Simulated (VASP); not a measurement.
# SrMn2As2: structure and properties in VASP, part 2 of 2

Aim: relax SrMn2As2 with r2SCAN, compute its properties on that cell and hold them against experiment. Left out of this account: 4 further runs (self-consistent run: a volume scan without its fit). The start is a computed cell from the Materials Project.

VASP 6.6.1; r2SCAN, spin-polarised from a ferromagnetic start; plane waves and PAW (Sr_sv, Mn_pv, As).

Still holding for the runs below: The magnetic state follows from one typed start and may not be the lowest.

So far, moment of the cell, from the last line of the log (μB): step 2 (relaxing cell and atoms (r2SCAN)) 9.85; step 5 (band structure (r2SCAN)) 9.85. The relaxed cell has a = 4.342, c = 7.358 Å (conventional setting).

## 6. Total and projected DOS (r2SCAN)

A density of states needs more k-points than a total energy; ISMEAR = -5 takes tetrahedra, and LORBIT projects the states on the PAW spheres. The mesh is finer than in the run before.

The input, INCAR:

```
SYSTEM = SrMn2As2
PREC = Accurate
ENCUT = 400
EDIFF = 1E-06
NELM = 100
ISMEAR = -5
SIGMA = 0.2
LREAL = .FALSE.
ALGO = Normal
METAGGA = R2SCAN
LASPH = .TRUE.
NBANDS = 40
ISPIN = 2
MAGMOM = 0.05 4.378 4.378 0.024 0.024
LMAXMIX = 4
LORBIT = 11
LWAVE = .FALSE.
LCHARG = .FALSE.
KPAR = 4
NEDOS = 2001
```

The input, POSCAR:

```
SrMn2As2
1.0
    4.3423698347      0.0000000000      0.0000000000
   -2.1711849174      3.7606025895      0.0000000000
    0.0000000000      0.0000000000      7.3576769083
Sr Mn As
1 2 2
Direct
    0.0000000000      0.0000000000      0.0000000000
    0.6666666700      0.3333333300      0.3724332354
    0.3333333300      0.6666666700      0.6275667646
    0.6666666700      0.3333333300      0.7329995248
    0.3333333300      0.6666666700      0.2670004752
```

The input, KPOINTS:

```
Automatic mesh
0
Gamma
11 11 6
0 0 0
```

Potentials, in the order of the species: Sr_sv, Mn_pv and As (PBE family, release 64).

Started as:

```console
> mpirun -np 4 vasp_std
```

It took 9.2 min on 4 MPI ranks of AMD EPYC 7R43, shared host; peak memory 2 GiB.

With tetrahedra the forces and stress of a metal are not exact derivatives of the energy.

This step gave:

```yaml
scf_cycles: 18
irreducible_k_points: 84
free_energy_toten: -78.2096 eV
fermi_energy: 4.496 eV
pressure: 0.1729 GPa
moment_of_the_cell_from_the_last_line_of_the_log: 9.910 μB
dos_at_the_fermi_level: 0.8841 states/eV/cell
```

The density of states has structure finer than the step of the table below, so its rows give means over 0.5 eV, whole bins alone (the curve runs from -12.0 to 3.53 eV). Peaks (eV: height): total down -10.95: 7.00, -2.53: 9.45, 0.54: 12.1, 1.44: 8.05; total up -4.75: 10.7, -4.34: 13.8, -3.92: 9.78, -3.78: 14.1; Mn d up -4.55: 7.78, -4.34: 10.7, -3.92: 8.68, -3.78: 12.7; Mn d down 0.54: 8.16, 1.44: 6.19, 1.72: 4.16, 2.90: 3.85; As p up -5.31: 0.902, -4.75: 0.923, -4.34: 0.819, -0.93: 0.627.

States under -12.0 eV and over 3.5 eV are left out. The density of states by energy, zero at the Fermi level; means over each step; 7 of 14 lines; values in states/eV/cell:

```
energy (eV)  total down  total up  Mn d up  Mn d down  As p up  As p down  Sr d up
      -11.5        1.03      1.66   0.0310    0.00627  0.00307    0.00269  0.00302
      -11.0        2.87      1.96   0.0623     0.0433  0.00151    0.00347  0.00406
      -10.5           0         0        0          0        0          0        0
      -10.0           0         0        0          0        0          0        0
       -9.5           0         0        0          0        0          0        0
       -9.0           0         0        0          0        0          0        0
       -8.5           0         0        0          0        0          0        0
       -8.0           0         0        0          0        0          0        0
       -7.5           0         0        0          0        0          0        0
       -7.0           0         0        0          0        0          0        0
       -6.5           0         0        0          0        0          0        0
       -6.0           0    0.0145  0.00395          0  0.00202          0   7.5e-5
       -5.5           0      3.03     1.04          0    0.381          0   0.0115
       -5.0      1.3e-4      3.23     1.99          0    0.296     2.8e-5  0.00711
       -4.5        1.43      7.51     5.60     0.0374    0.443      0.322   0.0127
       -4.0        2.04      5.87     4.95     0.0804    0.118      0.477  0.00937
       -3.5       0.826      2.78     1.92     0.0548    0.160      0.215   0.0146
       -3.0        2.02      1.60    0.719      0.154    0.186      0.582   0.0161
       -2.5        5.49      1.70    0.459      0.731    0.311       1.69   0.0239
       -2.0       0.206      1.29    0.334     0.0433    0.255     0.0633   0.0228
       -1.5           0      1.60    0.405          0    0.351          0   0.0393
       -1.0           0      2.02    0.496          0    0.509          0   0.0515
       -0.5           0      1.06    0.240          0    0.300          0   0.0289
        0.0       0.948     0.286   0.0608      0.473   0.0918     0.0139  0.00633
        0.5        4.34   0.00884  0.00181       2.76  0.00302     0.0274   8.1e-5
        1.0        1.98   0.00212        0       1.33   1.3e-4     0.0168   5.2e-5
        1.5        5.10     0.374   0.0367       3.94   0.0195     0.0422   0.0520
        2.0        4.26      1.29   0.0875       3.13   0.0695     0.0911    0.180
        2.5        1.78      1.53   0.0861       1.18   0.0866     0.0679    0.183
        3.0        1.88      1.41   0.0660       1.32   0.0931      0.108    0.167
```

The finer mesh and the other smearing move the Fermi level by +0.01 eV from the 7×7×4 run, a small shift, which tests the Fermi level alone. Of the states within 0.3 eV of the Fermi level, the largest shares in the PAW spheres are Mn d 43 % and As p 9 %. The rest lies in smaller channels or between the spheres.

## 7. Zone-centre phonons (r2SCAN)

Zone-centre modes test whether the atoms sit at a minimum within this cell. IBRION = 6 takes the force constants from differences of forces between displaced cells, so the forces must be tight.

The input, INCAR:

```
SYSTEM = SrMn2As2
PREC = Accurate
ENCUT = 400
EDIFF = 1E-08
NELM = 100
ISMEAR = 1
SIGMA = 0.2
LREAL = .FALSE.
ALGO = Normal
METAGGA = R2SCAN
LASPH = .TRUE.
NBANDS = 31
ISPIN = 2
MAGMOM = 0.05 4.378 4.378 0.024 0.024
LMAXMIX = 4
LORBIT = 11
LWAVE = .FALSE.
LCHARG = .FALSE.
KPAR = 4
IBRION = 6
NFREE = 2
POTIM = 0.015
ISIF = 2
NSW = 1
```

POSCAR is that of step 6.

The input, KPOINTS:

```
Automatic mesh
0
Gamma
8 8 4
0 0 0
```

Started as:

```console
> mpirun -np 4 vasp_std
```

The job ended after 74 min (4 MPI ranks; peak memory 3.6 GiB; 4.9 h of CPU time).

The last energy, forces, stress and levels in OUTCAR belong to the last displaced cell, not to the cell of POSCAR.

Numbers from this step:

```yaml
bands: 31
irreducible_k_points: 35
pressure_of_the_cell: 0.002148 GPa
largest_force_of_the_cell: 0.001911 eV/Å
```

The modes at Γ (shares of kinetic energy by element, %) (negative means imaginary):

```
mode  frequency (cm⁻¹)  symmetry  Sr %  Mn %  As %
   1              -6.8  acoustic    22    36    42
   2              -6.8  acoustic    22    36    42
   3              -3.6  acoustic    24    33    42
   4              75.5        Eg     0    49    51
   5              75.5        Eg     0    49    51
   6             106.3        Eu    75    20     4
   7             106.3        Eu    75    20     4
   8             139.8       A1g     0    77    23
   9             143.7       A2u    72     2    25
  10             179.0       A1g     0    23    77
  11             187.9        Eu     3    43    54
  12             187.9        Eu     3    43    54
  13             195.6        Eg     0    51    49
  14             195.6        Eg     0    51    49
  15             196.6       A2u     4    64    32
```

Displacements in mode 4 (75.5 cm⁻¹), the largest set to 1:
```
Sr1  0.00  0.00  0.00
Mn2  1.00  0.65  0.00
Mn3 -1.00 -0.65  0.00
As4 -0.88 -0.57  0.00
As5  0.88  0.57  0.00
```

Displacements in mode 15 (196.6 cm⁻¹), the largest set to 1:
```
Sr1  0.00  0.00 -0.26
Mn2  0.00  0.00  1.00
Mn3  0.00  0.00  1.00
As4  0.00  0.00 -0.61
As5  0.00  0.00 -0.61
```

The three acoustic modes lie within 6.8 cm⁻¹ of zero, and all others are real. By the characters of their eigenvectors the optical modes sort into (cm⁻¹) Raman active: Eg 76, A1g 140, A1g 179, Eg 196; infrared active: Eu 106, A2u 144, Eu 188, A2u 197. With a centre of inversion no mode is active in both.

## 8. What came out

| Quantity | Value |
| --- | --- |
| relaxed volume | 24.03 Å³/atom |
| relaxed conventional cell a, b, c | 4.342, 4.342, 7.358 Å; angles 90.0, 90.0, 120.0° |
| space group after relaxing, within 0.02 Å | P-3m1 (No. 164) |
| moment of the cell (11×11×6 mesh) | 9.91 μB |
| largest site moment (11×11×6 mesh) | 4.39 μB on Mn2 |
| band gap | none, a metal |
| DOS at the Fermi level | 0.884 states/eV/cell |
| highest zone-centre mode | 197 cm⁻¹ |

What this shows: With r2SCAN, SrMn2As2 relaxes to 24.03 Å³/atom in space group P-3m1, comes out as a metal and keeps moments of up to 4.39 μB (11×11×6 mesh). Band structure (r2SCAN), spin up: Of the bands kept, 3 cross the Fermi level on this path. Band structure (r2SCAN), spin down: Of the bands kept, 1 crosses the Fermi level on this path. Zone-centre phonons (r2SCAN): The highest mode in this list at Γ, 196.6 cm⁻¹, has its largest share on Mn (64 % of the kinetic energy). Spin-orbit coupling is left out; it would split some degenerate bands. The k-sampling is coarse for a metal, so the Fermi level, moments, pressures and the shape of the cell carry errors. Only the typed magnetic starts were tried, so the magnetic ground state may differ and with it the other results. Only ferromagnetic starts were used, while the crystal orders antiferromagnetically, so what depends on the order belongs to another state. Modes at Γ alone can't show that the crystal is stable at other wave vectors. No search among competing phases was made, and a listed structure need not be the one stable at ambient conditions. All values are for a static lattice at zero temperature.

Comparison with the measured values:

```
                                            quantity  measured          r2SCAN
                              lattice constant a (Å)      4.29  4.342 (+1.2 %)
                              lattice constant c (Å)      7.24  7.358 (+1.6 %)
moment of Mn (spin part, within the PAW sphere) (μB)       3.6  4.39 (+21.9 %)
```

Measured values from arxiv:1605.02004 (2016).

Verdict: The lattice constant a is off by +1.2 %. The lattice constant c is off by +1.6 %. The moment of Mn is off by +21.9 %. For lattice constants the calculation has a static lattice, without zero-point motion or thermal expansion (measured at up to 5 K).

[Lines on the potential files, build, host, timing and source positions are cut from VASP's logs without a mark.]

[Logs are printed without paths, hosts, clocks, repeated set-up lines and the standing remarks that a program may print on its own settings, such as how far it seeks lower states.]

[Hosts, paths, dates, database ids (printed as entryN), source tags and the programs' standing remarks are cut or masked in the printed files.]

[A measured line is paired with the nearest computed mode of its activity, which favours agreement.]

[In band tables of VASP the shares of atoms and orbitals are scaled to a sum of 1 inside the atoms' spheres.]
